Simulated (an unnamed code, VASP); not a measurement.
# Si2Ni in two plane-wave programs, part 2 of 2

One calculation is typed for both programs; each brings its own data sets. How far apart do they land? The structure shown is the end of the unnamed-code relaxation below.

VASP 6.6.1 and the unnamed code.

So far: The starting structure; the unnamed code: relaxation, PBEsol; VASP: single point, PBEsol, pair 1; Differences.

## (6) VASP: single point, PBEsol, pair 2

Level of this step: PBEsol, no spin polarisation; plane waves and PAW (Si, Ni) (VASP).

The same cell, functional, mesh and smearing now go to VASP, with its own data sets.

INCAR reads:

```
SYSTEM = Si2Ni
PREC = Accurate
ENCUT = 600
EDIFF = 1E-06
NELM = 120
ISMEAR = 1
SIGMA = 0.2
LREAL = .FALSE.
ALGO = Normal
GGA = PS
NBANDS = 15
LASPH = .TRUE.
LORBIT = 11
LWAVE = .FALSE.
LCHARG = .FALSE.
ISIF = 2
GGA_COMPAT = .FALSE.
KPAR = 2
```

POSCAR reads:

```
Si2Ni
1.0
    0.0000000000      2.7062760505      2.6678457652
    2.7062760505      0.0000000000      2.6678457652
    2.7062760505      2.7062760505      0.0000000000
Si Ni
2 1
Direct
    0.2500000000      0.2500000000      0.2500000000
    0.7500000000      0.7500000000      0.7500000000
    0.0000000000      0.0000000000      0.0000000000
```

KPOINTS reads:

```
Automatic mesh
0
Gamma
16 16 16
0 0 0
```

The projector-augmented-wave data sets are Si and Ni (PBE family, release 64).

Command:

```console
> mpirun -np 2 vasp_std
```

Numbers of over 12 decimals in the logs are rounded to 6 here.

What it wrote:

```text
[banner, memory and clock lines left out]
running    2 mpi-ranks, on    1 nodes
[...]
[... a notice as in an earlier step ...]

 LDA part: xc-table for (Slater+PW92), standard interpolation
 POSCAR, INCAR and KPOINTS ok, starting setup
[...]
entering main loop
       N       E                     dE             d eps       ncg     rms          rms(c)
DAV:   1     0.719859771655E+02    0.71986E+02   -0.86353E+03 10478   0.138E+03
DAV:   2    -0.171972804030E+02   -0.89183E+02   -0.82251E+02 11226   0.243E+02
DAV:   3    -0.211985549694E+02   -0.40013E+01   -0.39158E+01 13687   0.560E+01
DAV:   4    -0.212662233147E+02   -0.67668E-01   -0.67577E-01 12478   0.675E+00
[...]
DAV:  12    -0.189800813689E+02   -0.19105E-04   -0.38421E-05 12942   0.696E-02    0.255E-02
DAV:  13    -0.189800754409E+02    0.59279E-05   -0.17987E-05 13912   0.109E-01    0.549E-03
DAV:  14    -0.189800753614E+02    0.79548E-07   -0.14465E-06  8279   0.114E-02
   1 F= -.18980075E+02 E0= -.18979966E+02  d E =-.327938E-03
```

OUTCAR, selected parts (step 6):

```text
  Total        0.0147782      0.0147782      0.1929378      0.0000000      0.0000000      0.0000000
  in kB        0.6058956      0.6058956      7.9102994      0.0000000      0.0000000      0.0000000
  external PRESSURE =       3.0406968 kB  Pullay stress =       0.0000000 kB

 POSITION                                       TOTAL-FORCE (eV/Angst)
 -----------------------------------------------------------------------------------
      1.35314      1.35314      1.33392         0.000000      0.000000      0.000000
      4.05941      4.05941      4.00177        -0.000000     -0.000000     -0.000000
      0.00000      0.00000      0.00000        -0.000000      0.000000     -0.000000
 -----------------------------------------------------------------------------------
    total drift:                                0.000000     -0.000000     -0.000000

  FREE ENERGIE OF THE ION-ELECTRON SYSTEM (eV)
  ---------------------------------------------------
  free  energy   TOTEN  =       -18.9800753614 eV

  energy  without entropy=      -18.9797474231  energy(sigma->0) =      -18.97996605

[... 1 part as in an earlier step ...]

[... 2 further parts left out ...]
[key lines of the parts left out:]
E-fermi :  10.5200
```

The run ends at a pressure of 0.30 GPa.

## (7) Side by side

What differs besides the data sets and the points named for the pairs above, as far as they apply: the data sets hold 26 valence electrons in the unnamed code (on its PAW soft_1 files) and 18 in VASP. Total energies have different zeros and are not compared.

Both answers:

| quantity | unnamed code | VASP | difference |
| --- | --- | --- | --- |
| pressure (GPa) | 0.25 | 0.30 | -0.05 |

## (8) the unnamed code: relaxation, PBEsol

This run makes the geometry at which the two programs are then compared. The cell compared in this pair holds 38.94 Å³, against 39.08 Å³ for the pair before.

The structure compared here is the end of the unnamed-code relaxation.

input.yaml reads:

```yaml
crystal:
  lattice:
    - [0.0, 2.7177177519, 2.6139498912]
    - [2.7177177519, 0.0, 2.6139498912]
    - [2.7177177519, 2.7177177519, 0.0]
  atoms:
    - { symbol: Si, position: [0.25, 0.25, 0.25] }
    - { symbol: Si, position: [0.75, 0.75, 0.75] }
    - { symbol: Ni, position: [0.0, 0.0, 0.0] }
  conventional_axes: [[-1, 1, 1], [1, -1, 1], [1, 1, -1]]
kpoints:
  mp_grid: { grid: [16, 16, 16] }
hamiltonian:
  xc: pbesol
  pseudopotentials: { kind: paw, paw: { folder: soft_1 }, xc_functional: pbe }
scf:
  occupations: { method: methfessel_paxton, width: 0.2 }
output:
  forces: true
  stress: true
  eigenvalues: true
relax:
  adjacent_minimum: "off"
  f_tol: 0.001
  max_steps: 60
  cell: { stress_tol: 0.01, fix: [c, angles] }
```

Command:

```console
> dft run input.yaml --threads 4 --pin off --max-ram 10240MiB --backend cpu --events-out ev --progress --plain --runs-dir out
```

What it wrote:

```text
[...]
Crystal: 3 atoms, lattice volume = 38.613 Å³
Basis set: ecut = 420 eV, 741 PW (Γ), exchange–correlation on 54×54×54 points (8 copies of the dense FFT grid, shifted against one another)
Bands: 17, of which v1, the nominal top of the filled ones, is band 13 counted from 1 (12 counted from 0)
Symmetry: 16 space group operations
[...]
k-points: 349 of 4096
[...]
k-point 348: bands = [... 9 lower, 9.6842, 9.6842, 9.9101, 10.1712, 12.7829, 14.5070, 21.1686, 21.6400]
--- Relaxed structure (4 steps of the walk, 4 accepted, 1 SCFs on fresh bases) ---
[...]
cell:  # Å, volume = 38.9396 Å³
    - [0, 2.729180, 2.6139498912]
    - [2.729180, 0, 2.6139498912]
    - [2.729180, 2.729180, 0]
  atoms:
    - { symbol: Si, position: [0.25, 0.25, 0.250000] }
    - { symbol: Si, position: [0.75, 0.75, 0.750000] }
    - { symbol: Ni, position: [0, 0, 0] }
[key lines of the parts left out:]
SCF converged after 6 iterations
Free energy (F): -7049.317151 eV
Fermi energy:    13.357549 eV
P = ⅓ Tr σ = 0.8178 GPa (8.178 kbar)
```

Run time: 13 s. Hardware: 4 threads of Arm Neoverse V2, shared host; peak memory 0.55 GiB.

## (9) VASP: single point, PBEsol, pair 3

The same cell, functional, mesh and smearing now go to VASP, with its own data sets.

INCAR is that of step 6.

POSCAR reads:

```
Si2Ni
1.0
    0.0000000000      2.7291802374      2.6139498912
    2.7291802374      0.0000000000      2.6139498912
    2.7291802374      2.7291802374      0.0000000000
Si Ni
2 1
Direct
    0.2500000000      0.2500000000      0.2500000000
    0.7500000000      0.7500000000      0.7500000000
    0.0000000000      0.0000000000      0.0000000000
```

KPOINTS is that of step 6.

Command:

```console
> mpirun -np 2 vasp_std
```

What it wrote:

```text
[... set-up lines as in an earlier step ...]
 entering main loop
       N       E                     dE             d eps       ncg     rms          rms(c)
DAV:   1     0.713798572083E+02    0.71380E+02   -0.86204E+03 10478   0.138E+03
DAV:   2    -0.172145178602E+02   -0.88594E+02   -0.81647E+02 11156   0.243E+02
DAV:   3    -0.211940669664E+02   -0.39795E+01   -0.38899E+01 13623   0.556E+01
DAV:   4    -0.212619477995E+02   -0.67881E-01   -0.67774E-01 12520   0.677E+00
[...]
DAV:  12    -0.189722306777E+02   -0.18380E-04   -0.44315E-05 13035   0.810E-02    0.251E-02
DAV:  13    -0.189722255527E+02    0.51250E-05   -0.15545E-05 13787   0.100E-01    0.574E-03
DAV:  14    -0.189722255355E+02    0.17180E-07   -0.13095E-06  8046   0.907E-03
   1 F= -.18972226E+02 E0= -.18972172E+02  d E =-.159941E-03
```

From OUTCAR (step 9):

```text
  Total        0.0121177      0.0121177      0.6005840      0.0000000      0.0000000      0.0000000
  in kB        0.4985835      0.4985835     24.7111339      0.0000000      0.0000000      0.0000000
  external PRESSURE =       8.5694336 kB  Pullay stress =       0.0000000 kB

 POSITION                                       TOTAL-FORCE (eV/Angst)
 -----------------------------------------------------------------------------------
      1.36459      1.36459      1.30697         0.000000     -0.000000     -0.000000
      4.09377      4.09377      3.92092         0.000000     -0.000000      0.000000
      0.00000      0.00000      0.00000        -0.000000      0.000000     -0.000000
 -----------------------------------------------------------------------------------
    total drift:                                0.000000     -0.000000     -0.000000

  FREE ENERGIE OF THE ION-ELECTRON SYSTEM (eV)
  ---------------------------------------------------
  free  energy   TOTEN  =       -18.9722255355 eV

  energy  without entropy=      -18.9720655944  energy(sigma->0) =      -18.97217222

[... 1 part as in an earlier step ...]

[... 2 further parts left out ...]
[key lines of the parts left out:]
E-fermi :  10.5637
```

The run ends at a pressure of 0.86 GPa.

## (10) Comparison

What differs besides the data sets and the points named for the pairs above, as far as they apply: the data sets hold 26 valence electrons in the unnamed code (on its PAW soft_1 files) and 18 in VASP. Total energies have different zeros and are not compared.

Both answers:

| quantity | unnamed code | VASP | difference |
| --- | --- | --- | --- |
| pressure (GPa) | 0.82 | 0.86 | -0.04 |

## (11) What came out

| Item | Value |
| --- | --- |
| difference in pressure (single point, PBEsol, pair 1) | -0.044 GPa |
| difference in pressure (single point, PBEsol, pair 2) | -0.053 GPa |
| difference in pressure (single point, PBEsol, pair 3) | -0.039 GPa |

What this shows: The difference in pressure is -0.053 GPa (single point, PBEsol, pair 2), within the 1 GPa picked in this series as the mark of a large difference. The data sets hold unlike numbers of valence electrons (26 in the unnamed code and 18 in VASP), so part of the differences may come from the potentials. 5 further pairs of this series are not shown here. How closely two codes agree says nothing of how well the functional describes the real material.

[Lines on the potential files, build, host, timing and source positions are cut from VASP's logs without a mark.]

[Logs are printed without paths, hosts, clocks, repeated set-up lines and the standing remarks that a program may print on its own settings, such as how far it seeks lower states.]

[Hosts, paths, dates, database ids (printed as entryN), source tags and the programs' standing remarks are cut or masked in the printed files.]

[VASP runs that did not converge can be left out without a line of their own.]
